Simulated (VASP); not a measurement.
# Cu2O (Pn-3m): band edges, masses and strain, part 5 of 8

Aim: the gap of Cu2O, the masses at its band edges and their response to strain. The start is a cell from a database of measured crystal structures.

VASP 6.6.1, plane waves and PAW; the level of theory is named at each step.

So far, least gap on mesh and path (eV): step 3 (bands on a dense mesh) 0.491; step 6 (k-mesh 6×6×6, points per path segment 16) 0.491.

The database entry behind the starting cell differs from later determinations by our own check (0.1 to 0.3 % short, probably kX units), so it need not match the best structure at ambient conditions.

## 7. Strained cell, atoms relaxed, strain hydrostatic -0.5 %

Level of this step: PBEsol; plane waves and PAW (Cu, O) (VASP).

Strain can move atoms inside the cell where symmetry leaves them free, so a relaxation comes before the gap is read.

INCAR reads:

```
SYSTEM = Cu2O
PREC = Accurate
ENCUT = 520
EDIFF = 1E-06
NELM = 100
ISMEAR = 0
SIGMA = 0.02
LREAL = .FALSE.
ALGO = Normal
GGA = PS
NBANDS = 34
LORBIT = 11
LWAVE = .FALSE.
LCHARG = .FALSE.
KPAR = 4
IBRION = 2
NSW = 30
ISIF = 2
EDIFFG = -0.003
```

POSCAR reads:

```
Cu2O
1.0
    4.2387000000      0.0000000000      0.0000000000
    0.0000000000      4.2387000000      0.0000000000
    0.0000000000      0.0000000000      4.2387000000
Cu O
4 2
Direct
    0.2500000000      0.2500000000      0.2500000000
    0.2500000000      0.7500000000      0.7500000000
    0.7500000000      0.7500000000      0.2500000000
    0.7500000000      0.2500000000      0.7500000000
    0.0000000000      0.0000000000      0.0000000000
    0.5000000000      0.5000000000      0.5000000000
```

KPOINTS reads:

```
Automatic mesh
0
Gamma
6 6 6
0 0 0
```

Potentials, in the order of the species: Cu and O (PBE family, release 64).

Launch:

```bash
> mpirun -np 4 vasp_std
```

Log:

```text
[... set-up lines as in an earlier step ...]
 entering main loop
       N       E                     dE             d eps       ncg     rms          rms(c)
DAV:   1     0.528238713656E+03    0.52824E+03   -0.25667E+04  1368   0.260E+03
DAV:   2     0.547899810855E+02   -0.47345E+03   -0.45912E+03  1362   0.470E+02
DAV:   3    -0.305911469636E+02   -0.85381E+02   -0.82365E+02  1888   0.222E+02
DAV:   4    -0.362157844983E+02   -0.56246E+01   -0.55411E+01  2070   0.634E+01
DAV:   5    -0.362835664482E+02   -0.67782E-01   -0.67638E-01  1904   0.862E+00    0.193E+01
DAV:   6    -0.338099311426E+02    0.24736E+01   -0.69951E+01  1766   0.159E+02    0.134E+01
DAV:   7    -0.298801226765E+02    0.39298E+01   -0.16612E+01  1758   0.100E+02    0.327E+00
DAV:   8    -0.299821857345E+02   -0.10206E+00   -0.21274E+00  1860   0.967E+00    0.158E+00
DAV:   9    -0.299537262511E+02    0.28459E-01   -0.12987E-01  1884   0.483E+00    0.853E-01
DAV:  10    -0.299423022479E+02    0.11424E-01   -0.65422E-02  1886   0.473E+00    0.273E-01
DAV:  11    -0.299410027065E+02    0.12995E-02   -0.69906E-03  2102   0.108E+00    0.519E-02
DAV:  12    -0.299409919732E+02    0.10733E-04   -0.72120E-04  1742   0.274E-01    0.310E-02
DAV:  13    -0.299409898434E+02    0.21298E-05   -0.20532E-04  1792   0.221E-01    0.150E-02
DAV:  14    -0.299409864729E+02    0.33706E-05   -0.22031E-05  1814   0.103E-01    0.429E-03
DAV:  15    -0.299409862022E+02    0.27071E-06   -0.82545E-07   786   0.174E-02
   1 F= -.29940986E+02 E0= -.29940986E+02  d E =-.299410E+02
 curvature:   0.00 expect dE= 0.000E+00 dE for cont linesearch  0.000E+00
 trial: gam= 0.00000 g(F)=  0.925E-56 g(S)=  0.000E+00 ort = 0.000E+00 (trialstep = 0.100E+01)
 search vector abs. value=  0.100E-09
 reached required accuracy - stopping structural energy minimisation
```

It took 8 s on 4 MPI ranks of AMD EPYC 9R45, shared host; peak memory 0.69 GiB.

OUTCAR, selected parts (step 7):

```text
   ENCUT  =  520.0 eV  38.22 Ry    6.18 a.u.   7.88  7.88  7.88*2*pi/ulx,y,z

   NELECT =      56.0000    total number of electrons

 E-fermi :   4.8921

 k-point     1 :       0.0000    0.0000    0.0000
  band No.  band energies     occupation
    ...
     24       3.1741      2.00000
     25       3.1741      2.00000
     26       4.7802      2.00000
     27       4.7802      2.00000
     28       4.7802      2.00000
     29       5.3061      0.00000
     30       5.9044      0.00000
     31       5.9044      0.00000
     32      12.7657      0.00000
     33      12.7657      0.00000
    ...

  Total       -0.2722846     -0.2722846     -0.2722846      0.0000000     -0.0000000     -0.0000000
  in kB       -5.7284293     -5.7284293     -5.7284293      0.0000000     -0.0000000     -0.0000000
  external PRESSURE =      -5.7284293 kB  Pullay stress =       0.0000000 kB

 POSITION                                       TOTAL-FORCE (eV/Angst)
 -----------------------------------------------------------------------------------
      1.05967      1.05967      1.05967        -0.000000      0.000000      0.000000
      1.05967      3.17902      3.17902        -0.000000      0.000000      0.000000
      3.17902      3.17902      1.05967         0.000000     -0.000000      0.000000
      3.17902      1.05967      3.17902        -0.000000      0.000000     -0.000000
      0.00000      0.00000      0.00000         0.000000     -0.000000     -0.000000
      2.11935      2.11935      2.11935         0.000000     -0.000000     -0.000000
 -----------------------------------------------------------------------------------
    total drift:                               -0.000000      0.000000      0.000000

  FREE ENERGIE OF THE ION-ELECTRON SYSTEM (eV)
  ---------------------------------------------------
  free  energy   TOTEN  =       -29.9409862022 eV

  energy  without entropy=      -29.9409862022  energy(sigma->0) =      -29.94098620

[... 7 parts as in an earlier step ...]

[... 10 further parts left out ...]
```

CONTCAR:

```
Cu2O
   1.00000000000000
     4.2386999999999997    0.0000000000000000    0.0000000000000000
     0.0000000000000000    4.2386999999999997    0.0000000000000000
     0.0000000000000000    0.0000000000000000    4.2386999999999997
  Cu              O
     4     2
Direct
     0.2500000000000000    0.2500000000000000    0.2500000000000000
     0.2500000000000000    0.7500000000000000    0.7500000000000000
     0.7500000000000000    0.7500000000000000    0.2500000000000000
     0.7500000000000000    0.2500000000000000    0.7500000000000000
     0.0000000000000000    0.0000000000000000    0.0000000000000000
     0.5000000000000000    0.5000000000000000    0.5000000000000000
```

The forces vanish from the start, and no atom moves.

This step gave:

- SCF cycles: 15
- bands: 34
- free energy (TOTEN): -29.94 eV
- Fermi energy: 4.892 eV
- pressure: -0.5728 GPa
- gap on the k-mesh: 0.5259 eV
- least direct gap on the k-mesh: 0.5259 eV

## 8. Bands of the strained cell, strain hydrostatic -0.5 %

The gap is read at the strained, relaxed geometry.

INCAR: that of step 7 with these lines changed.

```diff
@@ -10,3 +10,3 @@
 GGA = PS
-NBANDS = 34
+NBANDS = 44
 LORBIT = 11
@@ -15,5 +15,2 @@
 KPAR = 4
-IBRION = 2
-NSW = 30
 ISIF = 2
-EDIFFG = -0.003
```

POSCAR is that of step 7.

KPOINTS is that of step 7.

KPOINTS_OPT reads:

```
Line mode
16
Line-mode
Reciprocal
  0.00000000   0.00000000   0.00000000 GAMMA
  0.00000000   0.50000000   0.00000000 X

  0.00000000   0.50000000   0.00000000 X
  0.50000000   0.50000000   0.00000000 M

  0.50000000   0.50000000   0.00000000 M
  0.00000000   0.00000000   0.00000000 GAMMA

  0.00000000   0.00000000   0.00000000 GAMMA
  0.50000000   0.50000000   0.50000000 R

  0.50000000   0.50000000   0.50000000 R
  0.00000000   0.50000000   0.00000000 X

  0.50000000   0.50000000   0.00000000 M
  0.50000000   0.50000000   0.50000000 R
```

Launch:

```bash
> mpirun -np 4 vasp_std
```

Log:

```text
[... set-up lines as in an earlier step ...]
 entering main loop
       N       E                     dE             d eps       ncg     rms          rms(c)
DAV:   1     0.552197098053E+03    0.55220E+03   -0.23556E+04  1792   0.200E+03
DAV:   2     0.632012455669E+02   -0.48900E+03   -0.44930E+03  1760   0.411E+02
DAV:   3    -0.306141290340E+02   -0.93815E+02   -0.87432E+02  1892   0.190E+02
DAV:   4    -0.362193699834E+02   -0.56052E+01   -0.55274E+01  2444   0.561E+01
DAV:   5    -0.362832967599E+02   -0.63927E-01   -0.63883E-01  2332   0.667E+00    0.193E+01
DAV:   6    -0.339018886263E+02    0.23814E+01   -0.43655E+01  2244   0.123E+02    0.134E+01
DAV:   7    -0.299604170515E+02    0.39415E+01   -0.12806E+01  2388   0.792E+01    0.280E+00
DAV:   8    -0.299742368234E+02   -0.13820E-01   -0.91071E-01  2440   0.589E+00    0.155E+00
DAV:   9    -0.299453847583E+02    0.28852E-01   -0.53552E-02  2192   0.262E+00    0.519E-01
DAV:  10    -0.299412191844E+02    0.41656E-02   -0.17182E-02  2416   0.192E+00    0.157E-01
DAV:  11    -0.299410432539E+02    0.17593E-03   -0.16371E-03  2572   0.474E-01    0.595E-02
DAV:  12    -0.299409859266E+02    0.57327E-04   -0.22560E-04  2464   0.162E-01    0.142E-02
DAV:  13    -0.299409865379E+02   -0.61133E-06   -0.44606E-05  2456   0.812E-02    0.582E-03
DAV:  14    -0.299409863602E+02    0.17775E-06   -0.37339E-06  1596   0.284E-02
   1 F= -.29940986E+02 E0= -.29940986E+02  d E =-.118013E-33
 Start KPOINTS_OPT (optional k-point list driver)
k-point batch [1-20\96]
       N       E                     dE             ncg
DAV:   1     0.119803778574E+05   -0.34818E+04     1784
DAV:   2     0.250732119159E+04   -0.94731E+04     1760
DAV:   3     0.716703228531E+03   -0.17906E+04     1872
DAV:   4     0.607844332657E+03   -0.10886E+03     2316
DAV:   5     0.606255126810E+03   -0.15892E+01     2160
DAV:   6     0.606218440231E+03   -0.36687E-01     2332
DAV:   7     0.606217229675E+03   -0.12106E-02     2204
DAV:   8     0.606217169128E+03   -0.60546E-04     2092
DAV:   9     0.606217165868E+03   -0.32607E-05     1552
DAV:  10     0.606217165483E+03   -0.38418E-06     1300
[...]
k-point batch [81-96\96]
       N       E                     dE             ncg
DAV:   1     0.144801594964E+05   -0.20839E+05     1432
DAV:   2     0.687923580174E+04   -0.76009E+04     1424
DAV:   3     0.545907776849E+04   -0.14202E+04     1536
DAV:   4     0.538395532899E+04   -0.75122E+02     1792
DAV:   5     0.538287955734E+04   -0.10758E+01     1736
DAV:   6     0.538285441541E+04   -0.25142E-01     1716
DAV:   7     0.538285335958E+04   -0.10558E-02     1728
DAV:   8     0.538285330490E+04   -0.54684E-04     1572
DAV:   9     0.538285330190E+04   -0.30012E-05     1288
DAV:  10     0.538285330159E+04   -0.30666E-06      936
```

Run time: 33 s. Hardware: 4 MPI ranks; peak memory 0.87 GiB; 2.2 min of CPU time.

Parts of OUTCAR (step 8):

```text
   NELECT =      56.0000    total number of electrons

 E-fermi :   4.9465

 k-point     1 :       0.0000    0.0000    0.0000
  band No.  band energies     occupation
    ...
     24       3.1738      2.00000
     25       3.1738      2.00000
     26       4.7799      2.00000
     27       4.7799      2.00000
     28       4.7799      2.00000
     29       5.3058      0.00000
     30       5.9044      0.00000
     31       5.9044      0.00000
     32      12.7656      0.00000
     33      12.7656      0.00000
    ...

  Total       -0.2147869     -0.2147869     -0.2147869      0.0000000      0.0000000     -0.0000000
  in kB       -4.5187706     -4.5187706     -4.5187706      0.0000000      0.0000000     -0.0000000
  external PRESSURE =      -4.5187706 kB  Pullay stress =       0.0000000 kB

 POSITION                                       TOTAL-FORCE (eV/Angst)
 -----------------------------------------------------------------------------------
      1.05967      1.05967      1.05967        -0.000000      0.000000     -0.000000
      1.05967      3.17902      3.17902         0.000000      0.000000      0.000000
      3.17902      3.17902      1.05967        -0.000000     -0.000000      0.000000
      3.17902      1.05967      3.17902        -0.000000     -0.000000     -0.000000
      0.00000      0.00000      0.00000         0.000000     -0.000000      0.000000
      2.11935      2.11935      2.11935         0.000000     -0.000000      0.000000
 -----------------------------------------------------------------------------------
    total drift:                               -0.000000      0.000000      0.000000

  FREE ENERGIE OF THE ION-ELECTRON SYSTEM (eV)
  ---------------------------------------------------
  free  energy   TOTEN  =       -29.9409863602 eV

  energy  without entropy=      -29.9409863602  energy(sigma->0) =      -29.94098636

[... 10 parts as in an earlier step ...]

[... 7 further parts left out ...]
```

Numbers from this step:

```
SCF cycles                        : 14
bands                             : 44
Fermi energy                      : 4.947 eV
pressure                          : -0.4519 GPa
least gap on mesh and path        : 0.5255 eV
least direct gap on mesh and path : 0.5259 eV
```

The electronic bands at the labelled points (eV, zero at the valence-band top; v1 is the highest filled band, c1 the lowest empty one):

```
          point     v4     v3     v2     v1    c1    c2    c3    c4
              Γ  -1.61   0.00   0.00   0.00  0.53  1.12  1.12  7.99
0.47 of the way  -1.61  -1.32  -0.14  -0.14  0.99  1.95  2.49  7.17
              X  -1.22  -1.22  -0.41  -0.41  2.26  2.26  4.17  4.17
0.47 of the way  -1.27  -1.27  -0.54  -0.54  2.24  2.24  3.89  3.89
              M  -1.23  -1.23  -0.68  -0.68  1.87  1.87  3.85  3.85
0.53 of the way  -1.55  -1.24  -0.57  -0.26  1.37  2.45  3.03  5.62
              Γ  -1.61   0.00   0.00   0.00  0.53  1.12  1.12  7.99
0.47 of the way  -1.56  -0.89  -0.89  -0.43  1.73  3.07  3.07  4.80
              R  -1.03  -0.58  -0.58  -0.58  2.38  2.38  2.38  4.90
0.47 of the way  -1.25  -1.09  -0.76  -0.59  2.30  2.94  2.97  4.48
              X  -1.22  -1.22  -0.41  -0.41  2.26  2.26  4.17  4.17
      jump to M  -1.23  -1.23  -0.68  -0.68  1.87  1.87  3.85  3.85
0.47 of the way  -1.01  -1.01  -0.88  -0.61  1.67  3.34  3.34  3.34
              R  -1.03  -0.58  -0.58  -0.58  2.38  2.38  2.38  4.90
```

Of the projections kept (Cu, O), the largest for each band there; the rest of the weight can lie on other orbitals:

```
point       v4       v3       v2       v1       c1       c2       c3       c4
    Γ  Cu 1.00  Cu 0.86  Cu 0.86  Cu 0.86  Cu 0.87  Cu 1.00  Cu 1.00  Cu 0.63
    X  Cu 0.84  Cu 0.84  Cu 0.87  Cu 0.87  Cu 0.64  Cu 0.64  Cu 1.00  Cu 1.00
    M  Cu 0.84  Cu 0.84  Cu 0.87  Cu 0.87  Cu 0.88  Cu 0.88  Cu 0.51  Cu 0.51
    Γ  Cu 1.00  Cu 0.86  Cu 0.86  Cu 0.86  Cu 0.87  Cu 1.00  Cu 1.00  Cu 0.63
    R  Cu 0.97  Cu 0.92  Cu 0.92  Cu 0.92  Cu 0.54  Cu 0.54  Cu 0.55  Cu 0.63
    X  Cu 0.84  Cu 0.84  Cu 0.87  Cu 0.87  Cu 0.64  Cu 0.64  Cu 1.00  Cu 1.00
```

For the least gap on mesh and path, step 6 gave 0.491 eV; this run, with strain hydrostatic -0.5 %, gives 0.525 eV.

## 9. Strained cell, atoms relaxed, strain hydrostatic 0.5 %

INCAR: that of step 8 with these lines changed.

```diff
@@ -10,3 +10,3 @@
 GGA = PS
-NBANDS = 44
+NBANDS = 34
 LORBIT = 11
@@ -15,2 +15,5 @@
 KPAR = 4
+IBRION = 2
+NSW = 30
 ISIF = 2
+EDIFFG = -0.003
```

POSCAR: that of step 8 with these lines changed.

```diff
@@ -2,5 +2,5 @@
 1.0
-    4.2387000000      0.0000000000      0.0000000000
-    0.0000000000      4.2387000000      0.0000000000
-    0.0000000000      0.0000000000      4.2387000000
+    4.2813000000      0.0000000000      0.0000000000
+    0.0000000000      4.2813000000      0.0000000000
+    0.0000000000      0.0000000000      4.2813000000
 Cu O
```

KPOINTS is that of step 8.

Launch:

```bash
> mpirun -np 4 vasp_std
```

Log:

```text
[... set-up lines as in an earlier step ...]
 entering main loop
       N       E                     dE             d eps       ncg     rms          rms(c)
DAV:   1     0.529739080504E+03    0.52974E+03   -0.25517E+04  1360   0.257E+03
DAV:   2     0.571516812585E+02   -0.47259E+03   -0.45804E+03  1368   0.472E+02
DAV:   3    -0.301108436119E+02   -0.87263E+02   -0.84174E+02  1874   0.226E+02
DAV:   4    -0.361048862313E+02   -0.59940E+01   -0.59032E+01  2098   0.653E+01
[...]
DAV:  13    -0.299090924465E+02    0.45436E-05   -0.22128E-04  1792   0.249E-01    0.160E-02
DAV:  14    -0.299090883250E+02    0.41216E-05   -0.24935E-05  1840   0.110E-01    0.388E-03
DAV:  15    -0.299090881288E+02    0.19617E-06   -0.87362E-07   802   0.167E-02
   1 F= -.29909088E+02 E0= -.29909088E+02  d E =-.299091E+02
[...]
reached required accuracy - stopping structural energy minimisation
```

The job ended after 8.6 s (4 MPI ranks; peak memory 0.7 GiB; 32 s of CPU time).

From OUTCAR (step 9):

```text
  Total       -2.0238943     -2.0238943     -2.0238943      0.0000000      0.0000000      0.0000000
  in kB      -41.3210572    -41.3210572    -41.3210572      0.0000000      0.0000000      0.0000000
  external PRESSURE =     -41.3210572 kB  Pullay stress =       0.0000000 kB

 POSITION                                       TOTAL-FORCE (eV/Angst)
 -----------------------------------------------------------------------------------
      1.07032      1.07032      1.07032         0.000000      0.000000     -0.000000
      1.07032      3.21097      3.21097        -0.000000     -0.000000      0.000000
      3.21097      3.21097      1.07032        -0.000000      0.000000      0.000000
      3.21097      1.07032      3.21097         0.000000     -0.000000     -0.000000
      0.00000      0.00000      0.00000        -0.000000     -0.000000     -0.000000
      2.14065      2.14065      2.14065        -0.000000     -0.000000     -0.000000
 -----------------------------------------------------------------------------------
    total drift:                               -0.000000      0.000000      0.000000

  FREE ENERGIE OF THE ION-ELECTRON SYSTEM (eV)
  ---------------------------------------------------
  free  energy   TOTEN  =       -29.9090881288 eV

  energy  without entropy=      -29.9090881288  energy(sigma->0) =      -29.90908813

[... 2 parts as in an earlier step ...]

[... 2 further parts left out ...]
[key lines of the parts left out:]
E-fermi :   4.5841
```

The forces vanish from the start, and no atom moves.

[end of part 5 of 8]

[Lines on the potential files, build, host, timing and source positions are cut from VASP's logs without a mark.]

[Logs are printed without paths, hosts, clocks, repeated set-up lines and the standing remarks that a program may print on its own settings, such as how far it seeks lower states.]

[Hosts, paths, dates, database ids (printed as entryN), source tags and the programs' standing remarks are cut or masked in the printed files.]

[In band tables of VASP the shares of atoms and orbitals are scaled to a sum of 1 inside the atoms' spheres.]

[Gaps and slopes under strain along one axis are those of the sampled path and mesh points; where strain splits equal valleys, another of them can be the edge.]
